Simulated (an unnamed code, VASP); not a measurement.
**GaP: VASP beside the unnamed code**

Aim: how closely do two programs agree when they are given the same cell, functional and k mesh? The cell is taken from a series of runs on this material, whose earlier steps may have relaxed, scaled, displaced or heated it; both programs get it as it stands.

Method: plane waves, with VASP 6.6.1 beside it; LDA, in the unnamed code.

**1. The structure**

Symmetry: F-43m, No. 216, cubic system. Conventional cell: a = 5.451 Å, b = 5.451 Å, c = 5.451 Å, α = 90.00°, β = 90.00°, γ = 90.00°. Ga has 4 P at 2.36 Å nearest. Nearest to P lie 4 Ga at 2.36 Å. Farther neighbours are not listed.

**2. VASP: G0W0 gap, LDA**

Quasiparticle shifts depend on high empty states and on the cores, so they are the hardest test of two PAW sets.

Lines of VASP's logs that name or quote its potential files are left out.

The run reads the wave functions of an earlier VASP run, which isn't shown here.

Contents of INCAR:

```
SYSTEM = GaP
PREC = Accurate
ENCUT = 430
ISMEAR = 0
SIGMA = 0.01
LREAL = Auto
GGA = CA
NBANDS = 587
ALGO = EVGW0
NELMGW = 1
ENCUTGW = 65
NOMEGA = 64
PRECFOCK = Fast
NBANDSGW = 152
LWAVE = .FALSE.
LCHARG = .FALSE.
```

Contents of POSCAR:

```
GaP
1.0
   -5.4505000000      5.4505000000     -5.4505000000
    5.4505000000      5.4505000000      5.4505000000
    5.4505000000     -5.4505000000     -5.4505000000
Ga P
16 16
Direct
    0.0000000000      0.0000000000      0.0000000000
    0.2500000000      0.5000000000      0.2500000000
    0.5000000000      0.0000000000      0.5000000000
    0.7500000000      0.5000000000      0.7500000000
    0.7500000000      0.2500000000      0.0000000000
    0.0000000000      0.7500000000      0.2500000000
    0.2500000000      0.2500000000      0.5000000000
    0.5000000000      0.7500000000      0.7500000000
    0.5000000000      0.5000000000      0.0000000000
    0.7500000000      0.0000000000      0.2500000000
    0.0000000000      0.5000000000      0.5000000000
    0.2500000000      0.0000000000      0.7500000000
    0.2500000000      0.7500000000      0.0000000000
    0.5000000000      0.2500000000      0.2500000000
    0.7500000000      0.7500000000      0.5000000000
    0.0000000000      0.2500000000      0.7500000000
    0.0000000000      0.2500000000      0.0000000000
    0.2500000000      0.7500000000      0.2500000000
    0.5000000000      0.2500000000      0.5000000000
    0.7500000000      0.7500000000      0.7500000000
    0.7500000000      0.5000000000      0.0000000000
    0.0000000000      0.0000000000      0.2500000000
    0.2500000000      0.5000000000      0.5000000000
    0.5000000000      0.0000000000      0.7500000000
    0.5000000000      0.7500000000      0.0000000000
    0.7500000000      0.2500000000      0.2500000000
    0.0000000000      0.7500000000      0.5000000000
    0.2500000000      0.2500000000      0.7500000000
    0.2500000000      0.0000000000      0.0000000000
    0.5000000000      0.5000000000      0.2500000000
    0.7500000000      0.0000000000      0.5000000000
    0.0000000000      0.5000000000      0.7500000000
```

Contents of KPOINTS:

```
Automatic mesh
0
Gamma
2 2 2
0 0 0
```

Potentials, in the order of the species: Ga_d_GW and P_GW (LDA family, release 64).

The run is started by

```
$ export OMP_NUM_THREADS=4
$ mpirun -np 1 vasp_std
```

Numbers of over 12 decimals in the logs are rounded to 6 here.

The program printed:

```text
[banner, memory and clock lines left out]
running    1 mpi-ranks, on    1 nodes
[...]
Offloading initialized ...    1 GPUs detected
[...]
|                                                                             |
|           W    W    AA    RRRRR   N    N  II  N    N   GGGG   !!!           |
|           W    W   A  A   R    R  NN   N  II  NN   N  G    G  !!!           |
|           W    W  A    A  R    R  N N  N  II  N N  N  G       !!!           |
|           W WW W  AAAAAA  RRRRR   N  N N  II  N  N N  G  GGG   !            |
|           WW  WW  A    A  R   R   N   NN  II  N   NN  G    G                |
|           W    W  A    A  R    R  N    N  II  N    N   GGGG   !!!           |
|                                                                             |
|     The default for ENCUTGWSOFT is different in this version of VASP.       |
|     please manually set ENCUTGWSOFT =65 in the INCAR file.                  |
|                                                                             |

[...]
71.568    0.000   88.050    0.000  114.704    0.000  165.016    0.000
 responsefunction array rank=     784
 LDA part: xc-table for (Slater(with rela. corr.)+CA(PZ))
 , standard interpolation

 allocating  64 responsefunctions rank=   784
 shmem allocating  64 responsefunctions rank=   784
 response function shared by NCSHMEM nodes    1
 Doing            64  frequencies on each core in blocks of            64
NQ=   1    0.0000    0.0000    0.0000,
|.........|.........|.........|.........|.........|.........|.........|.........
 performed       1556000 updates of chi_q(r,r)
 total number of BLAS operations       7323.10 Gflops
NQ=   2    0.5000    0.0000    0.0000,
|.........|.........|.........|.........|.........|.........|.........|.........
 performed       3647000 updates of chi_q(r,r)
 total number of BLAS operations      16936.06 Gflops
NQ=   3    0.5000    0.5000    0.5000,
|.........|.........|.........|.........|.........|.........|.........|.........
 performed       5203000 updates of chi_q(r,r)
 total number of BLAS operations      24587.37 Gflops
 resolving degeneracies of screened two electron integrals

 calculate QP shifts <psi_nk| G(iteration)W_0 |psi_nk>: iteration 1
 entering main loop
[key lines of the parts left out:]
E-fermi :   4.9106
```

From OUTCAR (step 2):

```text
 QP shifts <psi_nk| G(iteration)W_0 |psi_nk>: iteration 1
 for sc-GW calculations column KS-energies equals QP-energies in previous step
 and V_xc(KS)=  KS-energies - (<T + V_ion + V_H > + <T+V_H+V_ion>^1  + <V_x>^1)
 k-point   1 :       0.0000    0.0000    0.0000
  band No.  KS-energies  QP-energies   sigma(KS)   V_xc(KS)     V^pw_x(r,r')   Z            occupation Imag(sigma)
    ...
    141       2.9470       2.9892     -12.1212     -12.1773     -14.1177       0.7542       2.0000       0.0486
    142       4.1631       4.2629     -12.6371     -12.7679     -14.3001       0.7633       2.0000       0.0400
    143       4.1631       4.2629     -12.6371     -12.7679     -14.3001       0.7633       2.0000       0.0400
    144       4.1631       4.2629     -12.6371     -12.7679     -14.3001       0.7633       2.0000       0.0400
    145       5.6581       6.1879      -8.8157      -9.4936      -5.4502       0.7815       0.0000      -0.0513
    146       5.6581       6.1879      -8.8157      -9.4936      -5.4502       0.7815       0.0000      -0.0513
    147       5.6581       6.1879      -8.8157      -9.4936      -5.4502       0.7815       0.0000      -0.0513
    148       5.7995       6.9489     -10.5226     -12.0226      -7.2181       0.7663       0.0000      -0.0510
    ...

[... 3 further parts left out ...]
[key lines of the parts left out:]
E-fermi :   4.9106
```

**3. The unnamed code: G0W0 gap, LDA**

The unnamed code runs on its default PAW (the set named soft_2) files.

The same cell, functional (in two slightly different forms) and mesh now go to the unnamed code, which takes its cutoff from its data sets.

Contents of input.yaml:

```yaml
crystal:
  lattice:
    - [-5.4505, 5.4505, -5.4505]
    - [5.4505, 5.4505, 5.4505]
    - [5.4505, -5.4505, -5.4505]
  atoms:
    - { symbol: Ga, position: [0.0, 0.0, 0.0] }
    - { symbol: Ga, position: [0.25, 0.5, 0.25] }
    - { symbol: Ga, position: [0.5, 0.0, 0.5] }
    - { symbol: Ga, position: [0.75, 0.5, 0.75] }
    - { symbol: Ga, position: [0.75, 0.25, 0.0] }
    - { symbol: Ga, position: [0.0, 0.75, 0.25] }
    - { symbol: Ga, position: [0.25, 0.25, 0.5] }
    - { symbol: Ga, position: [0.5, 0.75, 0.75] }
    - { symbol: Ga, position: [0.5, 0.5, 0.0] }
    - { symbol: Ga, position: [0.75, 0.0, 0.25] }
    - { symbol: Ga, position: [0.0, 0.5, 0.5] }
    - { symbol: Ga, position: [0.25, 0.0, 0.75] }
    - { symbol: Ga, position: [0.25, 0.75, 0.0] }
    - { symbol: Ga, position: [0.5, 0.25, 0.25] }
    - { symbol: Ga, position: [0.75, 0.75, 0.5] }
    - { symbol: Ga, position: [0.0, 0.25, 0.75] }
    - { symbol: P, position: [0.0, 0.25, 0.0] }
    - { symbol: P, position: [0.25, 0.75, 0.25] }
    - { symbol: P, position: [0.5, 0.25, 0.5] }
    - { symbol: P, position: [0.75, 0.75, 0.75] }
    - { symbol: P, position: [0.75, 0.5, 0.0] }
    - { symbol: P, position: [0.0, 0.0, 0.25] }
    - { symbol: P, position: [0.25, 0.5, 0.5] }
    - { symbol: P, position: [0.5, 0.0, 0.75] }
    - { symbol: P, position: [0.5, 0.75, 0.0] }
    - { symbol: P, position: [0.75, 0.25, 0.25] }
    - { symbol: P, position: [0.0, 0.75, 0.5] }
    - { symbol: P, position: [0.25, 0.25, 0.75] }
    - { symbol: P, position: [0.25, 0.0, 0.0] }
    - { symbol: P, position: [0.5, 0.5, 0.25] }
    - { symbol: P, position: [0.75, 0.0, 0.5] }
    - { symbol: P, position: [0.0, 0.5, 0.75] }
kpoints:
  mp_grid: { grid: [2, 2, 2] }
hamiltonian:
  xc: lda
scf:
  occupations: { method: fixed }
gw:
  n_empty_bands: 443
  ecut_chi: 65
  qp_bands: [v5, c5]
  qp_kpoints: band_edges
  screening: { model: contour_deformation }
```

The run is started by

```
$ dft run input.yaml --threads 3 --pin off --max-ram 64512MiB --backend cuda --devices 1 --max-vram 24GiB --events-out ev --progress --plain --runs-dir out
```

The program printed:

```text
GPUs: using 1 of 1 available (devices: 1).
Engine: dft, x86_64-unknown-linux-gnu
Pseudopotentials: kind: paw
Pseudopotential: Ga, paw, valence charge 13, recommended cutoff 420 eV (normal), Ga.paw
Pseudopotential: P, paw, valence charge 5, recommended cutoff 420 eV (normal), P.paw
Functional definition: SPW92
  exchange = slater_x
  correlation = pw_c
device memory: the entry about to start is reckoned to put 6.2 GiB on a device that reports 70.4 GiB free (of which the cap on the GPU budget leaves the run 24.0 GiB)
GPU FFT provider: cuFFT
GPU libraries: cuBLAS 13.8.2, cuFFT 12.4.0, cuSOLVER 12.3.4
Crystal: 32 atoms, lattice volume = 647.693 Å³
Basis set: ecut = 420 eV, 12623 PW (Γ)
Bands: 176, of which v1, the nominal top of the filled ones, is band 144 counted from 1 (143 counted from 0)
Symmetry: 384 space group operations
Space group: F-43m (ITA 216), of the structure as read, at distance tolerance 8.7e-5 Å
k-points: 3 of 8
Non-local potential: Ga, projectors of the file, l = 0: 2, l = 1: 2, l = 2: 3, l = 3: 1
Non-local potential: P, projectors of the file, l = 0: 2, l = 1: 2, l = 2: 2
PAW form: soft (Blöchl's): semilocal exchange-correlation on the pseudo side does not see the compensation charge
PAW frozen core: Ga, regenerated for the run's functional, and the local potential with it (the file was generated under x = pbe(κ = 0.804, μ = 0.219515), c = pbe(β = 0.066725))
PAW frozen core: P, regenerated for the run's functional, and the local potential with it (the file was generated under x = pbe(κ = 0.804, μ = 0.219515), c = pbe(β = 0.066725))
PAW one-centre angular grid: Ga, 590 points (default); XC on 64 Gauss nodes
PAW one-centre angular grid: P, 110 points (default); XC on 64 Gauss nodes
Initial density: superposition of atomic densities (neutral atoms: chi_scale 0, normalization atom), corrected by the library's trained network
Initial wavefunctions: pseudopotential atomic-orbital guess
GPU buffer pool allocated for 262144 grid points (all kernels)
GPU transforms: local potential and band sums: pruned to the plane-wave sphere, on 64×64×64
Functional: x = slater, c = lda
SCF iter   1: F=—  HF=-70940.145771 eV  |F-HF|=—  |Δ(HF+E_count)|=         —  Δρ=6.57e-3  dr2=2.65e-1  ethr=1.77e-3  ⟨swp⟩=6.0  Hψ=1733  notcnv=0  defer=83
preconditioner: auto → Resta (q_TF=auto, 2.384 Å⁻¹)  ε∞=4.2  [insulator: Δε(μ)=1.435 eV  Ē_g=13.914 eV  n_scr=140 (ndim 8)  ℏωp=24.8 eV  f_vac=0.012  ε∞_Penn≈4.2]
SCF iter   2: F=—  HF=-70940.047142 eV  |F-HF|=—  |Δ(HF+E_count)|=   9.86e-2  Δρ=3.28e-3  dr2=5.62e-2  ethr=9.18e-5  ⟨swp⟩=2.3  Hψ=727  notcnv=0  defer=87
SCF iter   3: F=—  HF=-70940.033331 eV  |F-HF|=—  |Δ(HF+E_count)|=   1.38e-2  Δρ=5.48e-4  dr2=1.89e-3  ethr=1.95e-5  ⟨swp⟩=2.3  Hψ=653  notcnv=0  defer=87
SCF iter   4: F=—  HF=-70940.033795 eV  |F-HF|=—  |Δ(HF+E_count)|=   4.65e-4  Δρ=3.87e-4  dr2=6.66e-4  ethr=6.55e-7  ⟨swp⟩=2.0  Hψ=890  notcnv=0  defer=87
SCF iter   5: F=—  HF=-70940.033048 eV  |F-HF|=—  |Δ(HF+E_count)|=   7.47e-4  Δρ=7.61e-5  dr2=5.40e-5  ethr=2.31e-7  ⟨swp⟩=2.0  Hψ=886  notcnv=0  defer=87
SCF iter   6: F=—  HF=-70940.033060 eV  |F-HF|=—  |Δ(HF+E_count)|=   1.19e-5  Δρ=3.06e-5  dr2=2.88e-6  ethr=1.87e-8  ⟨swp⟩=2.3  Hψ=891  notcnv=0  defer=87
SCF iter   7: F=-70940.033059 eV  HF=-70940.033059 eV  |F-HF|=1.49e-8  |Δ(HF+E_count)|=   7.82e-7  Δρ=2.59e-6  dr2=3.82e-8  ethr=3.47e-11  ⟨swp⟩=13.3  Hψ=3230  notcnv=0
SCF 1 converged in 7 iterations: F = -70940.033059 eV  dr2 = 3.82e-8
  greatest PAW one-centre occupation: 0.994 electrons in one spin orbital (limit 2), on the Ga atom at site 15 (counted from 0), in its partial waves of l = 2
device memory: the entry about to start is reckoned to put 6.9 GiB (of the 7.4 GiB reckoned in all, the device holds 0.5 GiB already) on a device that reports 69.9 GiB free (of which the cap on the GPU budget leaves the run 23.5 GiB)
NSCF: frozen V_eff on 3 k-points
the band table was solved once the SCF had ended and its energy, with any forces and stress, was formed, with the checks that follow a solve (1815 applications of the Hamiltonian). They found nothing against the state; the energy, forces and stress were not computed again (output.eigenvalues in the input reference)
device memory: the entry about to start is reckoned to put 8.1 GiB on a device that reports 72.5 GiB free (of which the cap on the GPU budget leaves the run 24.0 GiB)
NSCF: frozen V_eff on 3 k-points
G₀W₀ screening: q 1/3
[... further progress lines ...]
device memory: the entry about to start is reckoned to put 1.8 GiB on a device that reports 69.5 GiB free (of which the cap on the GPU budget leaves the run 24.0 GiB)
NSCF: frozen V_eff on 1 k-points
SCF converged after 7 iterations
Free energy (F): -70940.033059 eV
Harris-Foulkes:  -70940.033059 eV  (|F-HF|=1.49e-8)
Internal energy: -70940.033059 eV  (E = F + TS)
E sigma→0 (E₀):  -70940.033059 eV
Fermi energy:    6.841277 eV
--- Per-component energies (eV) ---
  E_band       = -1031.392305
  E_kinetic    = 2986.191249
  E_local      = -35294.675039  (includes V_loc(G=0)·N_el)
  E_nonlocal   = 7392.087748
  E_hartree    = 16278.385984
  E_xc         = -2081.467121
  E_vxc        = -1914.011789  (∫ρ·V_xc dr)
  E_paw        = -39247.768217  (= ΣΔE_a)
  E_vpaw       = -6757.748989  (= ΣTr[D̂ρ^β])
  E_aug_tail   = -0.001864  (compensation charges beyond the density's cutoff)
  E_ewald      = -21002.319101
  E_core_change = 29.533302  (= ΣΔE_core)
  E_smearing   = -0.000000  (= −TS)
  E_closure    = -0.000000  (closes the sum)
  Σ components = -70940.033059   (vs F -70940.033059, Δ=0.00e0)
--- Band table (eV) ---
  k-point 0: bands = [... 140 lower, 5.6246, 6.8413, 6.8413, 6.8413, 8.3379, 8.3379, 8.3379, 8.4496, ... 28 higher]
  k-point 1: bands = [... 140 lower, 5.4649, 5.4649, 6.5680, 6.5680, 8.8812, 8.8812, 9.4316, 9.4316, ... 28 higher]
  k-point 2: bands = [... 140 lower, 5.7112, 5.7112, 5.7112, 5.7112, 8.3406, 8.3406, 8.3406, 8.3406, ... 28 higher]
--- G₀W₀: contour deformation, 6 samples at zero and on the imaginary axis and 1 off it, 8 q-points, 443 empty bands' worth ---
  eigenvalues of the whole cell's RPA ε∞ on this k-mesh (on a slab, of 1 + 4πα/V) = 12.4597, 12.4597, 12.4597; static W/v taken at q = 0 is 0.080259
  bands read: the sum over 587 bands ends inside a degenerate multiplet in 2 slots, whose members it reads at an even weight; the widest, k=2: bands 585 to 588 (counted from 1) at 3/4 each
  gw.qp_kpoints: band_edges: 3 of 3 stored k-points solved, in 1 pass; an edge of the gap read off the rows below is read off those points alone
    ik  band        ε_KS         Σx   Σc(E_QP)       V_xc       Z   E_QP_lin       E_QP  E_QP is
     0   140      5.6246   -16.4399     1.9796   -14.5039  0.7554     5.6682     5.6682  root
     0   141      5.6246   -16.4399     1.9796   -14.5039  0.7554     5.6682     5.6682  root
     0   142      6.8413   -17.1244     1.6229   -15.5992  0.7629     6.9388     6.9390  root
     0   143      6.8413   -17.1244     1.6229   -15.5992  0.7629     6.9388     6.9390  root
     0   144      6.8413   -17.1244     1.6229   -15.5992  0.7629     6.9388     6.9390  root
     0   145      8.3379    -6.9440    -3.5239   -10.9946  0.7880     8.8688     8.8645  root
     0   146      8.3379    -6.9440    -3.5239   -10.9946  0.7880     8.8688     8.8645  root
     0   147      8.3379    -6.9440    -3.5239   -10.9946  0.7880     8.8688     8.8645  root
     0   148      8.4496   -10.8817    -3.7055   -15.7336  0.7744     9.6243     9.5960  root
     0   149      8.5189    -7.9363    -3.5618   -12.2251  0.7811     9.2548     9.2459  root
     1   140      5.4001   -16.3035     2.0463   -14.2850  0.7535     5.4278     5.4278  root
     1   141      5.4649   -15.9348     1.8776   -14.1008  0.7555     5.5085     5.5086  root
     1   142      5.4649   -15.9348     1.8776   -14.1008  0.7555     5.5085     5.5086  root
     1   143      6.5680   -16.9594     1.6977   -15.3553  0.7616     6.6615     6.6616  root
     1   144      6.5680   -16.9594     1.6977   -15.3553  0.7616     6.6615     6.6616  root
     1   145      8.8812    -7.4566    -3.6549   -11.7814  0.7822     9.5588     9.5511  root
     1   146      8.8812    -7.4566    -3.6549   -11.7814  0.7822     9.5588     9.5511  root
     1   147      9.4316    -9.2802    -3.6590   -13.8329  0.7725    10.3410    10.3253  root
     1   148      9.4316    -9.2802    -3.6590   -13.8329  0.7725    10.3410    10.3253  root
     1   149      9.4316    -9.2802    -3.6590   -13.8329  0.7725    10.3410    10.3253  root
     2   140      5.7112   -16.5531     1.9790   -14.6243  0.7561     5.7613     5.7614  root
     2   141      5.7112   -16.5531     1.9790   -14.6243  0.7561     5.7613     5.7614  root
     2   142      5.7112   -16.5531     1.9790   -14.6243  0.7561     5.7613     5.7614  root
     2   143      5.7112   -16.5531     1.9790   -14.6243  0.7561     5.7613     5.7614  root
     2   144      5.7112   -16.5531     1.9790   -14.6243  0.7561     5.7613     5.7614  root
     2   145      8.3406    -9.4645    -3.5124   -13.9168  0.7792     9.2964     9.2805  root
     2   146      8.3406    -9.4645    -3.5124   -13.9168  0.7792     9.2964     9.2805  root
     2   147      8.3406    -9.4645    -3.5124   -13.9168  0.7792     9.2964     9.2805  root
     2   148      8.3406    -9.4645    -3.5124   -13.9168  0.7792     9.2964     9.2805  root
     2   149      8.8812    -7.6117    -3.5864   -11.9532  0.7814     9.6461     9.6362  root
```

It took 18 s on 1 × NVIDIA H100 80GB HBM3 (shared by up to 3 runs) with 3 threads of AMD EPYC 7R13 (Zen 3), shared host; peak memory 2.1 GiB.

In the SCF lines HF is the Harris–Foulkes energy and dr2 the Hartree energy of the density residual, in eV; the loop may stop once dr2 is under the threshold and the program's other checks hold. Hψ counts applications of the Hamiltonian.

**4. Side by side**

Known differences besides the potentials themselves: the two LDA forms differ slightly; fixed occupations in the unnamed code, narrow Gaussian smearing in VASP; the cutoff is 420 eV in the unnamed code and 430 eV in VASP (PREC = Accurate, projectors in real space); VASP's log shows a relativistic correction to its local exchange, the unnamed code's none; the unnamed code integrates over frequency by contour deformation, VASP on a grid of NOMEGA points; the unnamed code's G0W0 levels solve the quasiparticle equation, VASP's are linearised. Total energies have different zeros and are not compared.

The two programs side by side:

| quantity | unnamed code | VASP | difference |
| --- | --- | --- | --- |
| G0W0 gap on the mesh (eV) | 1.93 | 1.93 | 0.00 |
| Kohn-Sham gap under it (eV) | 1.50 | 1.50 | 0.00 |

**5. Results**

| Quantity | Value |
| --- | --- |
| difference in G0W0 gap on the mesh (G0W0 gap, LDA) | 5.5e-4 eV |

**Reading.** The difference in G0W0 gap on the mesh is 5.5e-4 eV (G0W0 gap, LDA). Such differences can come from data sets, numerical settings and the points named under the comparisons, not from the functional's error against experiment.

[Lines on the potential files, build, host, timing and source positions are cut from VASP's logs without a mark.]

[Logs are printed without paths, hosts, clocks, repeated set-up lines and the standing remarks that a program may print on its own settings, such as how far it seeks lower states.]

[Hosts, paths, dates, database ids (printed as entryN), source tags and the programs' standing remarks are cut or masked in the printed files.]

[VASP runs that did not converge can be left out without a line of their own.]
